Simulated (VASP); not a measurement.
# NbRu: equation of state with LDA

The system is NbRu.

```xyz
2
Lattice="3.1218 0.0000 0.0000 0.0000 3.1218 0.0000 0.0000 0.0000 3.1218" Properties=species:S:1:pos:R:3 pbc="T T T"
Ru    1.5609    1.5609    1.5609
Nb    0.0000    0.0000    0.0000
```

```yaml
Program: VASP 6.6.1
Task: equation of state
Functional: LDA
Potentials_or_basis: VASP PAW LDA potentials, release 64 (Ru_pv, Nb_sv)
Cutoff: 520 eV
k_mesh: 8 × 8 × 8
Occupations: fermi-dirac, width 0.05 eV
Spin: no spin polarisation
```

```yaml
Equilibrium_volume: 15.21 Å³/atom
Bulk_modulus: 265 GPa
Pressure_derivative_of_the_bulk_modulus: "4.3 (rough: it moves with the points fitted)"
```

Energy against volume, from the lowest point:
```
volume (Å³/atom)  energy (meV/atom)
          14.603              21.53
          14.907               5.17
          15.211               0.00
          15.516               4.95
          15.820              18.94
```

All runs of the series together: 49 s on 1 thread of Intel(R) Xeon(R) Platinum 8375C CPU @ 2.90GHz (Ice Lake), with other jobs on the host.
